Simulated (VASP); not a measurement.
# RbMnF3 (P4/mmm) in VASP: further runs

RbMnF3 is run at these levels: PBEsol; tasks: single point.

Program: VASP 6.6.1. These are calculated values, not measurements. Logs are shortened: lines on timing, memory, paths and dates and some standing lists are left out, and cuts for length are marked.

## Step 1: The cell of the first run

The structure is tetragonal, space group P4/mmm (No. 123). Conventional cell: a = 4.261 Å, b = 4.261 Å, c = 4.097 Å, α = 90.00°, β = 90.00°, γ = 90.00°. Within 3.9 Å of Rb (site symmetry 4/mmm) lie 12 F at 2.96 to 3.01 Å and 8 Mn at 3.64 Å. Mn (site symmetry 4/mmm) has 6 F at 2.05 to 2.13 Å within 2.7 Å. Within 2.8 Å of F (site symmetry mmm) lie 2 Mn at 2.13 Å. F (site symmetry 4/mmm) has 2 Mn at 2.05 Å within 2.7 Å.

## Step 2: Single point, PBEsol, collinear spin, ferromagnetic start

The input, INCAR:

```
SYSTEM = RbMnF3
ALGO = Normal
EDIFF = 1E-6
ENCUT = 520
GGA = PS
ISIF = 2
ISMEAR = 0
ISPIN = 2
LASPH = .TRUE.
LCHARG = .FALSE.
LMAXMIX = 4
LORBIT = 11
LREAL = .FALSE.
LWAVE = .FALSE.
MAGMOM = 0 4.51 0 0 0
NBANDS = 34
NELM = 150
PREC = Accurate
SIGMA = 0.02
```

The input, KPOINTS:

```
k-points
0
G
  6 6 6
  0 0 0
```

The input, POSCAR:

```
RbMnF3
1.0
    4.0965874531      0.0000000000      0.0000000000
    0.0000000000      4.2607876045      0.0000000000
    0.0000000000      0.0000000000      4.2607876045
Rb Mn F
1 1 3
Direct
    0.0000000000      0.0000000000      0.0000000000
    0.5000000000      0.5000000000      0.5000000000
    0.5000000000      0.0000000000      0.5000000000
    0.5000000000      0.5000000000      0.0000000000
    0.0000000000      0.5000000000      0.5000000000
```

Potentials or basis: VASP PAW PBE potentials, release 64 (Rb_sv, Mn_pv, F).

The run is started by

```console
> cat potpaw_PBE.64/Rb_sv/POTCAR potpaw_PBE.64/Mn_pv/POTCAR potpaw_PBE.64/F/POTCAR > POTCAR
> mpirun -np 1 vasp_std > vasp.out
```

OUTCAR:

```text
SYSTEM = RbMnF3
   EDIFF = 1E-6
   ENCUT = 520
   GGA = PS
   ISIF = 2
   ISMEAR = 0
   ISPIN = 2
   LASPH = .TRUE.
   LORBIT = 11
   LREAL = .FALSE.
   NELM = 150
   PREC = Accurate

 ion  position               nearest neighbor table
   1  0.000  0.000  0.000-   3 2.96   4 2.96   3 2.96   4 2.96   3 2.96   4 2.96   3 2.96   4 2.96
                             5 3.01   5 3.01   5 3.01   5 3.01   2 3.64   2 3.64   2 3.64   2 3.64
   2  0.500  0.500  0.500-   5 2.05   5 2.05   3 2.13   4 2.13   3 2.13   4 2.13   1 3.64   1 3.64
                             1 3.64   1 3.64   1 3.64   1 3.64   1 3.64   1 3.64
   3  0.500  0.000  0.500-   2 2.13   2 2.13   1 2.96   1 2.96   1 2.96   1 2.96
   4  0.500  0.500  0.000-   2 2.13   2 2.13   1 2.96   1 2.96   1 2.96   1 2.96
   5  0.000  0.500  0.500-   2 2.05   2 2.05   1 3.01   1 3.01   1 3.01   1 3.01

  LATTYP: Found a simple tetragonal cell.
 ALAT       =     4.2607876045
 C/A-ratio  =     0.9614624885

  Lattice vectors:

 A1 = (   0.0000000000,   4.2607876045,   0.0000000000)
 A2 = (   0.0000000000,   0.0000000000,   4.2607876045)
 A3 = (   4.0965874531,   0.0000000000,   0.0000000000)

Analysis of symmetry for initial positions (statically):
=====================================================================
 Subroutine PRICEL returns:
 Original cell was already a primitive cell.

 Routine SETGRP: Setting up the symmetry group for a
 simple tetragonal supercell.

 Subroutine GETGRP returns: Found 16 space group operations
 (whereof 16 operations were pure point group operations)
 out of a pool of 16 trial point group operations.

The static configuration has the point symmetry D_4h.

Analysis of symmetry for dynamics (positions and initial velocities):
=====================================================================
 Subroutine PRICEL returns:
 Original cell was already a primitive cell.

 Routine SETGRP: Setting up the symmetry group for a
 simple tetragonal supercell.

 Subroutine GETGRP returns: Found 16 space group operations
 (whereof 16 operations were pure point group operations)
 out of a pool of 16 trial point group operations.

The dynamic configuration has the point symmetry D_4h.

Analysis of structural, dynamic, and magnetic symmetry:
=====================================================================
 Subroutine PRICEL returns:
 Original cell was already a primitive cell.

 Routine SETGRP: Setting up the symmetry group for a
 simple tetragonal supercell.

 Subroutine GETGRP returns: Found 16 space group operations
 (whereof 16 operations were pure point group operations)
 out of a pool of 16 trial point group operations.

The overall configuration has the point symmetry D_4h.

 Subroutine INISYM returns: Found 16 space group operations
 (whereof 16 operations are pure point group operations),
 and found     1 'primitive' translations

----------------------------------------------------------------------------------------

                                     Primitive cell

  volume of cell :      74.3707

  direct lattice vectors                    reciprocal lattice vectors
     4.096587453  0.000000000  0.000000000     0.244105615  0.000000000  0.000000000
     0.000000000  4.260787604  0.000000000     0.000000000  0.234698392  0.000000000
     0.000000000  0.000000000  4.260787604     0.000000000  0.000000000  0.234698392

  length of vectors
     4.096587453  4.260787604  4.260787604     0.244105615  0.234698392  0.234698392

  position of ions in fractional coordinates (direct lattice)
     0.000000000  0.000000000  0.000000000
     0.500000000  0.500000000  0.500000000
     0.500000000  0.000000000  0.500000000
     0.500000000  0.500000000  0.000000000
     0.000000000  0.500000000  0.500000000

  ion indices of the primitive-cell ions
   primitive index   ion index
                 1           1
                 2           2
                 3           3
                 4           4
                 5           5

----------------------------------------------------------------------------------------

 KPOINTS: k-points

Automatic generation of k-mesh.
 Grid dimensions read from file:
 generate k-points for:    6    6    6

 Generating k-lattice:

  Cartesian coordinates                     Fractional coordinates (reciprocal lattice)
     0.040684269  0.000000000  0.000000000     0.166666667  0.000000000  0.000000000
     0.000000000  0.039116399  0.000000000     0.000000000  0.166666667  0.000000000
     0.000000000  0.000000000  0.039116399     0.000000000  0.000000000  0.166666667

  Length of vectors
     0.040684269  0.039116399  0.039116399

  Shift w.r.t. Gamma in fractional coordinates (k-lattice)
     0.000000000  0.000000000  0.000000000

 Subroutine IBZKPT returns following result:
 ===========================================

 Found     40 irreducible k-points:

 Following reciprocal coordinates:
            Coordinates               Weight
  0.000000  0.000000  0.000000      1.000000
  0.166667  0.000000  0.000000      2.000000
  0.333333  0.000000  0.000000      2.000000
  0.500000  0.000000  0.000000      1.000000
  0.000000  0.166667  0.000000      4.000000
  0.166667  0.166667  0.000000      8.000000
[... 16 lines left out ...]
  0.333333  0.333333  0.166667     16.000000
  0.500000  0.333333  0.166667      8.000000
 [... further k-points ...]
   k-points           NKPTS =     40   k-points in BZ     NKDIM =     40   number of bands    NBANDS=     34
   number of dos      NEDOS =    301   number of ions     NIONS =      5
   total plane-waves  NPLWV =  30720
   dimension x,y,z NGX =    30 NGY =   32 NGZ =   32
   dimension x,y,z NGXF=    60 NGYF=   64 NGZF=   64
   ions per type =               1   1   3
   NGX,Y,Z   is equivalent  to a cutoff of  12.17, 12.49, 12.49 a.u.
   NGXF,Y,Z  is equivalent  to a cutoff of  24.35, 24.97, 24.97 a.u.
 SYSTEM =  RbMnF3
   PREC   = accura    normal or accurate (medium, high low for compatibility)
   ISTART =      0    job   : 0-new  1-cont  2-samecut
   ICHARG =      2    charge: 1-file 2-atom 10-const
   ISPIN  =      2    spin polarized calculation?
   LNONCOLLINEAR =      F non collinear calculations
   LSORBIT =      F    spin-orbit coupling
   LASPH  =      T    aspherical Exc in radial PAW
   ENCUT  =  520.0 eV  38.22 Ry    6.18 a.u.   7.62  7.92  7.92*2*pi/ulx,y,z
   NELM   =    150;   NELMIN=  2; NELMDL= -5     # of ELM steps
   EDIFF  = 0.1E-05   stopping-criterion for ELM
   LREAL  =      F    real-space projection
   EDIFFG = 0.1E-04   stopping-criterion for IOM
   NSW    =      0    number of steps for IOM
   IBRION =     -1    ionic relax: 0-MD 1-quasi-New 2-CG
   NFREE  =      0    steps in history (QN), initial steepest desc. (CG)
   ISIF   =      2    stress and relaxation
   ISYM   =      2    0-nonsym 1-usesym 2-fastsym
   POTIM  = 0.5000    time-step for ionic-motion
   TEBEG  =    0.0;   TEEND  =   0.0 temperature during run
   PSTRESS=    0.0 pullay stress
   NELECT =      43.0000    total number of electrons
   NUPDOWN=      -1.0000    fix difference up-down
   EMIN   =  10.00;   EMAX   =-10.00  energy-range for DOS
   EFERMI =   0.00;   METHOD = LEGACY
   ISMEAR =     0;   SIGMA  =   0.02  broadening in eV -4-tet -1-fermi 0-gaus
   EFERMI_NEDOS =   21; number of points for ismear=-14 and -15
   IALGO  =     38    algorithm
   IMIX   =      4    mixing-type and parameters
     AMIX     =   0.40;   BMIX     =  1.00
     AMIX_MAG =   1.60;   BMIX_MAG =  1.00
  volume/ion in A,a.u.               =      14.87       100.38
  Fermi-wavevector in a.u.,A,eV,Ry     =   1.363841  2.577285 25.307673  1.860061
  Thomas-Fermi vector in A             =   2.490209
   LORBIT       =     11    0 simple, 1 ext, 2 COOP (PROOUT), +10 PAW based schemes
   GGA     = PS    functional components
   LHFCALC =     F    Hartree Fock is set to
   AEXX    =    0.0000 exact exchange contribution
   IVDW    =     0    specifies the selected vdW correction
   LEPSILON=     F    determine dielectric tensor
   LRPA    =     F    only Hartree local field effects (RPA)
 spin polarized calculation
 Gauss-broadening in eV      SIGMA  =   0.02
  energy-cutoff  :      520.00
  volume of cell :       74.37
 maximum number of plane-waves:      2028
   NGX = 15   NGY = 15   NGZ = 15

 number of electron      42.9999990 magnetization       5.0000156

 Free energy of the ion-electron system (eV)
  ---------------------------------------------------
  ext. energy  EPLUGINS =         0.00000000
  ---------------------------------------------------
  free energy    TOTEN  =       -29.13100492 eV

  energy without entropy =      -29.13100492  energy(sigma->0) =      -29.13100492

 E-fermi :   3.6401     XC(G=0):  -9.9378

 val. band max:        3.3748892240   @ k =   0.5000   0.5000   0.5000
 cond. band min:       4.5903834206   @ k =   0.0000   0.0000   0.0000
 fundamental gap:      1.2154941966
 Fermi energy:         3.6401298650

 spin component 1

 k-point     1 :       0.0000    0.0000    0.0000
  band No.  band energies     occupation
      1     -46.9756      1.00000
      2     -46.9756      1.00000
      3     -46.9535      1.00000
      4     -23.6917      1.00000
      5     -21.2857      1.00000
      6     -20.8399      1.00000
[... 25 lines left out ...]
     32      13.5767      0.00000
     33      13.5767      0.00000

 k-point     2 :       0.1667    0.0000    0.0000
  band No.  band energies     occupation
      1     -46.9756      1.00000
      2     -46.9756      1.00000
      3     -46.9544      1.00000
      4     -23.6745      1.00000
      5     -21.2484      1.00000
      6     -20.8683      1.00000
[... 25 lines left out ...]
     32      13.9810      0.00000
     33      13.9810      0.00000
[... 754 lines left out ...]
     32      13.3443      0.00000
     33      13.4169      0.00000

 k-point    24 :       0.5000    0.3333    0.1667
  band No.  band energies     occupation
      1     -46.9770      1.00000
      2     -46.9759      1.00000
      3     -46.9573      1.00000
      4     -23.5929      1.00000
      5     -21.1012      1.00000
      6     -20.8859      1.00000
[... 25 lines left out ...]
     32      13.4023      0.00000
     33      13.5318      0.00000

 [... further k-points ...]

 spin component 2

 k-point     1 :       0.0000    0.0000    0.0000
  band No.  band energies     occupation
      1     -42.0981      1.00000
      2     -42.0981      1.00000
      3     -42.0730      1.00000
      4     -23.6866      1.00000
      5     -21.1167      1.00000
      6     -20.6852      1.00000
[... 25 lines left out ...]
     32      14.2549      0.00000
     33      14.2549      0.00000

 k-point     2 :       0.1667    0.0000    0.0000
  band No.  band energies     occupation
      1     -42.0980      1.00000
      2     -42.0980      1.00000
      3     -42.0748      1.00000
      4     -23.6702      1.00000
      5     -21.0800      1.00000
      6     -20.7127      1.00000
[... 25 lines left out ...]
     32      14.6410      0.00000
     33      14.6410      0.00000
[... 754 lines left out ...]
     32      13.8767      0.00000
     33      14.2722      0.00000

 k-point    24 :       0.5000    0.3333    0.1667
  band No.  band energies     occupation
      1     -42.1007      1.00000
      2     -42.0988      1.00000
      3     -42.0801      1.00000
      4     -23.5923      1.00000
      5     -20.9322      1.00000
      6     -20.7325      1.00000
[... 25 lines left out ...]
     32      13.5148      0.00000
     33      13.8886      0.00000

 [... further k-points ...]

 [bands above 33 left out]

------------------------ aborting loop because EDIFF is reached ----------------------------------------

  FORCE on cell =-STRESS in cart. coord.  units (eV):
  Direction    XX          YY          ZZ          XY          YZ          ZX
  --------------------------------------------------------------------------------------
  -------------------------------------------------------------------------------------
  Total        1.4991203     -0.0003617     -0.0003617      0.0000000      0.0000000      0.0000000
  in kB       32.2957262     -0.0077920     -0.0077920      0.0000000      0.0000000      0.0000000
  external PRESSURE =      10.7600474 kB  Pullay stress =       0.0000000 kB

 VOLUME and BASIS-vectors are now :
 -----------------------------------------------------------------------------
  energy-cutoff  :      520.00
  volume of cell :       74.37
      direct lattice vectors                 reciprocal lattice vectors
     4.096587453  0.000000000  0.000000000     0.244105615  0.000000000  0.000000000
     0.000000000  4.260787604  0.000000000     0.000000000  0.234698392  0.000000000
     0.000000000  0.000000000  4.260787604     0.000000000  0.000000000  0.234698392

 POSITION                                       TOTAL-FORCE (eV/Angst)
 -----------------------------------------------------------------------------------
      0.00000      0.00000      0.00000         0.000000      0.000000      0.000000
      2.04829      2.13039      2.13039         0.000000      0.000000      0.000000
      2.04829      0.00000      2.13039         0.000000      0.000000      0.000000
      2.04829      2.13039      0.00000         0.000000      0.000000      0.000000
      0.00000      2.13039      2.13039         0.000000      0.000000      0.000000
 -----------------------------------------------------------------------------------
    total drift:                                0.000000      0.000000     -0.000000

  FREE ENERGIE OF THE ION-ELECTRON SYSTEM (eV)
  ---------------------------------------------------
  free  energy   TOTEN  =       -29.1310049182 eV

  energy  without entropy=      -29.1310049182  energy(sigma->0) =      -29.13100492

 total charge

# of ion       s       p       d       tot
------------------------------------------
    1        1.935   5.359   0.024   7.318
    2        0.179   6.166   4.967  11.313
    3        1.731   4.346   0.000   6.077
    4        1.731   4.346   0.000   6.077
    5        1.731   4.358   0.000   6.090
--------------------------------------------------
tot          7.309  24.575   4.992  36.875

 magnetization (x)

# of ion       s       p       d       tot
------------------------------------------
    1       -0.000   0.000   0.000   0.001
    2        0.027   0.025   4.509   4.561
    3        0.006   0.059   0.000   0.065
    4        0.006   0.059   0.000   0.065
    5        0.006   0.063   0.000   0.070
--------------------------------------------------
tot          0.047   0.206   4.509   4.762
```

Wall time 65 s (1 thread of AMD EPYC 9R45 (Zen 5), shared host); peak memory 0.26 GiB.

What came out:

| Quantity | Value |
| --- | --- |
| Free energy | -29.1310 eV |
| Pressure | 1.1 GPa |
| Band gap on the k mesh | 1.22 eV (least direct gap 1.86 eV) |
| Net moment | 5.00 μB per cell |
| Site moments | Rb +0.00; Mn +4.56; F +0.07 μB |
| Valence electrons inside the program's atomic spheres | Rb 7.32; Mn 11.31; F 6.08, 6.09 (each value once) |

Caveat: the PAW data sets were made with another functional, which shifts forces and pressure a little; a cell with one magnetic atom can't hold antiferromagnetic order, which such compounds often take.

[end of part 1 of 2]
